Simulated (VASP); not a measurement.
# YSb (R-3m) in VASP: further runs

Runs on YSb. Level: r2SCAN. Tasks: single point.

Everything below comes from runs of VASP 6.6.1. Logs are shortened: lines on timing, memory, paths and dates and some standing lists are left out, and cuts for length are marked.

**1. The cell of the first run**

Symmetry: R-3m, No. 166, trigonal system. Conventional cell: a = 4.266 Å, b = 4.266 Å, c = 11.286 Å, α = 90.00°, β = 90.00°, γ = 120.00°. Y (site symmetry -3m) has 6 Sb at 3.10 Å within 4.1 Å. Within 4.1 Å of Sb (site symmetry -3m) lie 6 Y at 3.10 Å.

**2. Single point, r2SCAN**

The input, POSCAR:

```
YSb
1.0
    0.1608859538      3.1774975870      3.1774975870
    3.1774975870      0.1608859538      3.1774975870
    3.1774975870      3.1774975870      0.1608859538
Y Sb
1 1
Direct
    0.5000000000      0.5000000000      0.5000000000
    0.0000000000      0.0000000000      0.0000000000
```

The input, INCAR.step1:

```
ALGO = Normal
EDIFF = 1E-4
ENCUT = 520
GGA = PE
ISMEAR = 0
LASPH = T
LCHARG = F
LREAL = F
LWAVE = T
NBANDS = 15
NELM = 100
PREC = Accurate
SIGMA = 0.15
```

The input, INCAR.step2:

```
ALGO = Normal
EDIFF = 1E-7
ENCUT = 520
ISIF = 2
ISMEAR = 0
ISTART = 1
LASPH = T
LCHARG = F
LMIXTAU = T
LREAL = F
LWAVE = F
METAGGA = R2SCAN
NBANDS = 15
NELM = 100
PREC = Accurate
SIGMA = 0.15
```

The input, KPOINTS:

```
k-points
0
Gamma
  14 14 14
```

Potentials or basis: VASP PAW PBE potentials, release 64 (Y_sv, Sb).

Started as:

```
$ cat potpaw_PBE.64/Y_sv/POTCAR potpaw_PBE.64/Sb/POTCAR > POTCAR
$ cp INCAR.step1 INCAR
$ mpirun -np 1 vasp_std > vasp.out
$ cp INCAR.step2 INCAR
$ mpirun -np 1 vasp_std > vasp.out
```

OUTCAR:

```text
EDIFF = 1E-7
   ENCUT = 520
   ISIF = 2
   ISMEAR = 0
   ISTART = 1
   LASPH = T
   LREAL = F
   METAGGA = R2SCAN
   NELM = 100
   PREC = Accurate

 ion  position               nearest neighbor table
   1  0.500  0.500  0.500-   2 3.10   2 3.10   2 3.10   2 3.10   2 3.10   2 3.10
   2  0.000  0.000  0.000-   1 3.10   1 3.10   1 3.10   1 3.10   1 3.10   1 3.10

  LATTYP: Found a trigonal (rhomboedric) cell.
 ALAT       =     4.4965393494
 COS(alpha) =     0.5499279885

  Lattice vectors:

 A1 = (   0.1608859538,   3.1774975870,   3.1774975870)
 A2 = (   3.1774975870,   0.1608859538,   3.1774975870)
 A3 = (   3.1774975870,   3.1774975870,   0.1608859538)

Analysis of symmetry for initial positions (statically):
=====================================================================
 Subroutine PRICEL returns:
 Original cell was already a primitive cell.

 Routine SETGRP: Setting up the symmetry group for a
 trigonal (rhombohedral) supercell.

 Subroutine GETGRP returns: Found 12 space group operations
 (whereof 12 operations were pure point group operations)
 out of a pool of 12 trial point group operations.

The static configuration has the point symmetry D_3d.

Analysis of symmetry for dynamics (positions and initial velocities):
=====================================================================
 Subroutine PRICEL returns:
 Original cell was already a primitive cell.

 Routine SETGRP: Setting up the symmetry group for a
 trigonal (rhombohedral) supercell.

 Subroutine GETGRP returns: Found 12 space group operations
 (whereof 12 operations were pure point group operations)
 out of a pool of 12 trial point group operations.

The dynamic configuration has the point symmetry D_3d.

 Subroutine INISYM returns: Found 12 space group operations
 (whereof 12 operations are pure point group operations),
 and found     1 'primitive' translations

----------------------------------------------------------------------------------------

                                     Primitive cell

  volume of cell :      59.2942

  direct lattice vectors                    reciprocal lattice vectors
     0.160885954  3.177497587  3.177497587    -0.169841445  0.161656315  0.161656315
     3.177497587  0.160885954  3.177497587     0.161656315 -0.169841445  0.161656315
     3.177497587  3.177497587  0.160885954     0.161656315  0.161656315 -0.169841445

  length of vectors
     4.496539349  4.496539349  4.496539349     0.284801062  0.284801062  0.284801062

  position of ions in fractional coordinates (direct lattice)
     0.500000000  0.500000000  0.500000000
     0.000000000  0.000000000  0.000000000

  ion indices of the primitive-cell ions
   primitive index   ion index
                 1           1
                 2           2

----------------------------------------------------------------------------------------

 KPOINTS: k-points

Automatic generation of k-mesh.
 Grid dimensions read from file:
 generate k-points for:   14   14   14

 Generating k-lattice:

  Cartesian coordinates                     Fractional coordinates (reciprocal lattice)
    -0.012131532  0.011546880  0.011546880     0.071428571  0.000000000  0.000000000
     0.011546880 -0.012131532  0.011546880     0.000000000  0.071428571  0.000000000
     0.011546880  0.011546880 -0.012131532     0.000000000  0.000000000  0.071428571

  Length of vectors
     0.020342933  0.020342933  0.020342933

  Shift w.r.t. Gamma in fractional coordinates (k-lattice)
     0.000000000  0.000000000  0.000000000

 Subroutine IBZKPT returns following result:
 ===========================================

 Found    288 irreducible k-points:

 Following reciprocal coordinates:
            Coordinates               Weight
  0.000000  0.000000  0.000000      1.000000
  0.071429  0.000000  0.000000      6.000000
  0.142857  0.000000 -0.000000      6.000000
  0.214286  0.000000  0.000000      6.000000
  0.285714 -0.000000 -0.000000      6.000000
  0.357143 -0.000000  0.000000      6.000000
[... 16 lines left out ...]
[... 50 lines left out ...]
  band No.  band energies     occupation
      1     -39.3435      2.00000
      2     -18.6596      2.00000
      3     -18.6426      2.00000
      4     -18.6395      2.00000
      5      -4.9289      2.00000
      6       4.3101      2.00000
      7       4.4826      2.00000
      8       4.9490      1.99615
      9       6.4284      0.00000
     10       6.8636      0.00000
     11       7.0168      0.00000
     12       8.1846      0.00000
     13       8.3942      0.00000
     14      11.0517      0.00000
     15      12.9163      0.00000

 k-point     4 :       0.2143    0.0000    0.0000
  band No.  band energies     occupation
      1     -39.3422      2.00000
      2     -18.6825      2.00000
      3     -18.6425      2.00000
      4     -18.6416      2.00000
      5      -4.6625      2.00000
      6       3.3237      2.00000
      7       3.9059      2.00000
      8       4.3930      2.00000
      9       6.7392      0.00000
     10       7.1417      0.00000
     11       7.1713      0.00000
     12       9.1201      0.00000
     13       9.3383      0.00000
     14      11.6865      0.00000
     15      13.2474      0.00000
[... 307 lines left out ...]
 k-point    22 :       0.1429    0.1429   -0.0000
  band No.  band energies     occupation
      1     -39.3432      2.00000
      2     -18.6560      2.00000
      3     -18.6480      2.00000
      4     -18.6436      2.00000
      5      -4.8769      2.00000
      6       3.6720      2.00000
      7       4.7590      2.00000
      8       5.1884      1.47391
      9       6.0472      0.00000
     10       7.0938      0.00000
     11       7.4563      0.00000
     12       7.8699      0.00000
     13       8.3179      0.00000
     14      11.7261      0.00000
     15      13.1148      0.00000

 k-point    23 :       0.2143    0.1429    0.0000
  band No.  band energies     occupation
      1     -39.3423      2.00000
      2     -18.6696      2.00000
      3     -18.6505      2.00000
      4     -18.6453      2.00000
      5      -4.7018      2.00000
      6       3.1429      2.00000
      7       4.4084      2.00000
      8       4.7418      2.00000
      9       6.0833      0.00000
     10       7.1901      0.00000
     11       7.9432      0.00000
     12       8.1021      0.00000
     13       8.9367      0.00000
     14      12.5337      0.00000
     15      13.4327      0.00000

 k-point    24 :       0.2857    0.1429   -0.0000
  band No.  band energies     occupation
      1     -39.3412      2.00000
      2     -18.6896      2.00000
      3     -18.6523      2.00000
      4     -18.6471      2.00000
      5      -4.4482      2.00000
      6       2.6019      2.00000
      7       3.8874      2.00000
      8       4.1969      2.00000
      9       6.3133      0.00000
     10       7.4603      0.00000
     11       8.0827      0.00000
     12       8.7605      0.00000
     13       9.8041      0.00000
     14      12.2772      0.00000
     15      13.4031      0.00000

 [... further k-points ...]

------------------------ aborting loop because EDIFF is reached ----------------------------------------

  FORCE on cell =-STRESS in cart. coord.  units (eV):
  Direction    XX          YY          ZZ          XY          YZ          ZX
  --------------------------------------------------------------------------------------
  -------------------------------------------------------------------------------------
  Total        0.1931138      0.1931138      0.1931138     -0.5786543     -0.5786543     -0.5786543
  in kB        5.2180937      5.2180937      5.2180937    -15.6357172    -15.6357172    -15.6357172
  external PRESSURE =       5.2180937 kB  Pullay stress =       0.0000000 kB

 VOLUME and BASIS-vectors are now :
 -----------------------------------------------------------------------------
  energy-cutoff  :      520.00
  volume of cell :       59.29
      direct lattice vectors                 reciprocal lattice vectors
     0.160885954  3.177497587  3.177497587    -0.169841445  0.161656315  0.161656315
     3.177497587  0.160885954  3.177497587     0.161656315 -0.169841445  0.161656315
     3.177497587  3.177497587  0.160885954     0.161656315  0.161656315 -0.169841445

 POSITION                                       TOTAL-FORCE (eV/Angst)
 -----------------------------------------------------------------------------------
      3.25794      3.25794      3.25794         0.000000      0.000000      0.000000
      0.00000      0.00000      0.00000        -0.000000     -0.000000     -0.000000
 -----------------------------------------------------------------------------------
    total drift:                                0.000000      0.000000      0.000000

  FREE ENERGIE OF THE ION-ELECTRON SYSTEM (eV)
  ---------------------------------------------------
  free  energy   TOTEN  =       -48.7480098609 eV

  energy  without entropy=      -48.7450980467  energy(sigma->0) =      -48.74655395
```

Wall time 34 min (1 thread of Intel Xeon 8259CL, shared host); peak memory 0.47 GiB.

What came out:

```yaml
Free_energy: -48.7480 eV
Pressure: 0.5 GPa
Band_gap_on_the_k_mesh: zero (bands 8 and 9 overlap by 1.14 eV)
```

Stress tensor (GPa, compression positive):
```
 0.52 -1.56 -1.56
-1.56  0.52 -1.56
-1.56 -1.56  0.52
```

Levels at points of the mesh, in eV from the Fermi level:
```tsv
k point	band 6	band 7	band 8	band 9	band 10	band 11
(0.00, 0.00, 0.00)	0.07	0.75	0.75	0.79	1.34	1.34
(0.50, 0.00, 0.00)	-4.45	-2.37	-1.90	2.70	3.37	3.47
(0.50, 0.50, 0.00)	-3.24	-1.28	-0.74	-0.39	2.53	3.01
(0.50, 0.50, 0.50)	-4.59	-1.70	-1.70	2.94	2.94	3.19
```

Caveat: the PAW data sets were made with another functional, which shifts forces and pressure a little; spin-orbit coupling is left out, which moves the levels of the heavy elements.

**3. Single point, r2SCAN**

The input, POSCAR:

```
YSb
1.0
    0.7544206142      3.5144960321      3.5144960321
    3.5144960321      0.7544206142      3.5144960321
    3.5144960321      3.5144960321      0.7544206142
Y Sb
1 1
Direct
    0.5000000000      0.5000000000      0.5000000000
    0.0000000000      0.0000000000      0.0000000000
```

The input, INCAR.step1:

```
PREC     = Accurate       # precision mode
ENCUT    = 520            # plane-wave cutoff, eV
ISMEAR   = 0              # smearing method
SIGMA    = 0.15           # smearing width, eV
LREAL    = F              # projectors in reciprocal space
LASPH    = T              # aspherical terms in the spheres
NELM     = 80             # most SCF steps
NBANDS   = 15             # bands
GGA      = PE             # functional
ALGO     = Normal         # electronic algorithm
EDIFF    = 1E-4           # SCF threshold, eV
LWAVE    = T              # write WAVECAR
LCHARG   = F              # write CHGCAR
```

The input, INCAR.step2:

```
PREC     = Accurate       # precision mode
ENCUT    = 520            # plane-wave cutoff, eV
EDIFF    = 1E-6           # SCF threshold, eV
ISMEAR   = 0              # smearing method
SIGMA    = 0.15           # smearing width, eV
LREAL    = F              # projectors in reciprocal space
LASPH    = T              # aspherical terms in the spheres
NELM     = 80             # most SCF steps
ALGO     = Normal         # electronic algorithm
ISIF     = 2              # what is computed and relaxed
LWAVE    = F              # write WAVECAR
LCHARG   = F              # write CHGCAR
METAGGA  = R2SCAN         # meta-GGA
LMIXTAU  = T            
NBANDS   = 15             # bands
ISTART   = 1
```

The input, KPOINTS:

```
regular mesh
0
Gamma
  14 14 14
```

Potentials or basis: VASP PAW PBE potentials, release 64 (Y_sv, Sb).

Started as:

```
$ cat potpaw_PBE.64/Y_sv/POTCAR potpaw_PBE.64/Sb/POTCAR > POTCAR
$ cp INCAR.step1 INCAR
$ mpirun -np 1 vasp_std > vasp.out
$ cp INCAR.step2 INCAR
$ mpirun -np 1 vasp_std > vasp.out
```

It took 34 min on 1 thread of AMD EPYC 7R13, shared host; peak memory 0.51 GiB.

It converged, with:

```yaml
Free_energy: -47.8799 eV
Pressure: -1.9 GPa
Band_gap_on_the_k_mesh: zero (bands 8 and 9 overlap by 1.69 eV)
```

Stress tensor (GPa, compression positive):
```
-1.89 -6.44 -6.44
-6.44 -1.89 -6.44
-6.44 -6.44 -1.89
```

Levels at points of the mesh, in eV from the Fermi level:
```csv
k point,band 4,band 5,band 6,band 7,band 8,band 9,band 10,band 11,band 12,band 13
"(0.00, 0.00, 0.00)",-24.11,-10.82,-1.81,-1.07,1.31,1.31,1.71,1.71,2.31,2.31
"(0.50, 0.00, 0.00)",-24.14,-8.84,-4.68,-3.31,-1.21,0.86,2.44,4.02,4.68,5.17
"(0.50, 0.50, 0.00)",-24.16,-9.22,-3.69,-2.05,-0.92,0.05,1.73,2.20,3.71,4.09
"(0.50, 0.50, 0.50)",-24.11,-10.01,-5.24,-0.44,-0.44,1.59,2.50,2.50,5.34,5.63
```

Caveat: the PAW data sets were made with another functional, which shifts forces and pressure a little; spin-orbit coupling is left out, which moves the levels of the heavy elements.

**4. Single point, r2SCAN**

The input, POSCAR:

```
YSb
1.0
   -0.9785408691      2.6909873900      2.6909873900
    2.6909873900     -0.9785408691      2.6909873900
    2.6909873900      2.6909873900     -0.9785408691
Y Sb
1 1
Direct
    0.5000000000      0.5000000000      0.5000000000
    0.0000000000      0.0000000000      0.0000000000
```

The input, INCAR.step1:

```
SYSTEM = YSb
  ALGO = Normal
  EDIFF = 1E-4
  ENCUT = 520
  GGA = PE
  ISMEAR = 0
  LASPH = .True.
  LCHARG = .False.
  LREAL = .False.
  LWAVE = .True.
  NBANDS = 15
  NELM = 80
  PREC = Accurate
  SIGMA = 0.15
```

The input, INCAR.step2:

```
SYSTEM = YSb
  ALGO = Normal
  EDIFF = 1E-6
  ENCUT = 520
  ISIF = 2
  ISMEAR = 0
  ISTART = 1
  LASPH = .True.
  LCHARG = .True.
  LELF = .True.
  LMIXTAU = .True.
  LREAL = .False.
  LVHAR = .True.
  LWAVE = .False.
  METAGGA = R2SCAN
  NBANDS = 15
  NELM = 80
  PREC = Accurate
  SIGMA = 0.15
```

The input, KPOINTS:

```
k-points
0
Gamma
  14 14 14
  0 0 0
```

Started as:

```
$ cat potpaw_PBE.64/Y_sv/POTCAR potpaw_PBE.64/Sb/POTCAR > POTCAR
$ cp INCAR.step1 INCAR
$ mpirun -np 1 vasp_std > vasp.out
$ cp INCAR.step2 INCAR
$ mpirun -np 1 vasp_std > vasp.out
```

Wall time 20 min (1 thread of AMD EPYC 7R13, shared host); peak memory 0.43 GiB.

It converged, with:

```yaml
Free_energy: -47.9952 eV
Pressure: -3.9 GPa
Band_gap_on_the_k_mesh: zero (bands 8 and 9 overlap by 0.22 eV)
```

Stress tensor (GPa, compression positive):
```
-3.86  1.76  1.76
 1.76 -3.86  1.76
 1.76  1.76 -3.86
```

Levels at points of the mesh, in eV from the Fermi level:
```csv
k point,band 4,band 5,band 6,band 7,band 8,band 9,band 10,band 11,band 12,band 13
"(0.00, 0.00, 0.00)",-24.34,-10.82,-0.33,-0.33,-0.13,-0.13,0.57,2.36,2.50,2.50
"(0.50, 0.00, 0.00)",-24.34,-9.51,-5.13,-1.66,-0.34,0.72,2.58,4.08,4.48,4.90
"(0.50, 0.50, 0.00)",-24.33,-9.13,-3.59,-2.95,-0.71,1.13,1.55,1.70,3.02,4.11
"(0.50, 0.50, 0.50)",-24.42,-7.99,-4.05,-3.69,-3.69,1.91,3.44,3.44,4.13,4.13
```

Caveat: the cell stands under tension; semilocal functionals underestimate gaps, and a narrow one can read as zero; the PAW data sets were made with another functional, which shifts forces and pressure a little; spin-orbit coupling is left out, which moves the levels of the heavy elements.

**5. Single point, r2SCAN**

The input, POSCAR:

```
YSb
1.0
   -0.3267289959      2.9405609633      2.9405609633
    2.9405609633     -0.3267289959      2.9405609633
    2.9405609633      2.9405609633     -0.3267289959
Y Sb
1 1
Direct
    0.5000000000      0.5000000000      0.5000000000
    0.0000000000      0.0000000000      0.0000000000
```

The input, INCAR.step1:

```
SYSTEM = YSb
PREC = Accurate
ENCUT = 520
ISMEAR = 0
SIGMA = 0.15
LREAL = .False.
LASPH = .True.
NELM = 80
NBANDS = 15
GGA = PE
ALGO = Normal
EDIFF = 1E-4
LWAVE = .True.
LCHARG = .False.
```

The input, INCAR.step2:

```
SYSTEM = YSb
PREC = Accurate
ENCUT = 520
EDIFF = 1E-7
ISMEAR = 0
SIGMA = 0.15
LREAL = .False.
LASPH = .True.
NELM = 80
ALGO = Normal
ISIF = 2
LWAVE = .False.
LCHARG = .False.
METAGGA = R2SCAN
LMIXTAU = .True.
NBANDS = 15
ISTART = 1
```

The input, KPOINTS:

```
Automatic mesh
0
Gamma
  14 14 14
  0 0 0
```

Started as:

```
$ cat potpaw_PBE.64/Y_sv/POTCAR potpaw_PBE.64/Sb/POTCAR > POTCAR
$ cp INCAR.step1 INCAR
$ mpirun -np 1 vasp_std > vasp.out
$ cp INCAR.step2 INCAR
$ mpirun -np 1 vasp_std > vasp.out
```

Wall time 17 min (1 thread of AMD EPYC 7R13, shared host); peak memory 0.44 GiB.

The run converged. Its results:

| Property | Result |
| --- | --- |
| Free energy | -48.6325 eV |
| Pressure | 0.0 GPa |
| Band gap on the k mesh | zero (bands 8 and 9 overlap by 1.11 eV) |

Stress tensor (GPa, compression positive):
```
0.03 2.40 2.40
2.40 0.03 2.40
2.40 2.40 0.03
```

Levels at points of the mesh, in eV from the Fermi level:
```tsv
k point	band 5	band 6	band 7	band 8	band 9	band 10	band 11	band 12
(0.00, 0.00, 0.00)	-10.52	0.10	0.10	0.64	0.64	1.11	1.76	1.76
(0.50, 0.00, 0.00)	-9.10	-4.67	-2.26	-1.33	2.35	2.54	3.77	3.92
(0.50, 0.50, 0.00)	-9.23	-3.35	-1.68	-0.49	-0.43	2.35	2.60	3.84
(0.50, 0.50, 0.50)	-8.57	-4.35	-2.76	-2.76	2.80	3.41	3.41	3.63
```

Caveat: the PAW data sets were made with another functional, which shifts forces and pressure a little; spin-orbit coupling is left out, which moves the levels of the heavy elements.

**6. Overview**

| cell | gap on the mesh (eV) | pressure (GPa) |
| --- | --- | --- |
| a = 4.497 Å, angles 56.6°, 2 atoms | none | 0.5 |
| a = 5.027 Å, angles 45.7°, 2 atoms | none | -1.9 |
| a = 3.929 Å, angles 82.7°, 2 atoms | none | -3.9 |
| a = 4.171 Å, angles 67.3°, 2 atoms | none | 0.0 |

Alike in all rows: task single point; level r2SCAN; potentials or basis VASP PAW PBE potentials, release 64 (Y_sv, Sb); no spin polarisation; k mesh 14 × 14 × 14; cutoff (eV) 520; smearing gaussian 0.15 eV.

Caveats: the PAW data sets were made with another functional, which shifts forces and pressure a little; spin-orbit coupling is left out, which moves the levels of the heavy elements; the cell stands under tension (at least some runs); semilocal functionals underestimate gaps, and a narrow one can read as zero (at least some runs).

Total energies depend on the potentials used, so only differences within one code and one set of settings carry meaning.
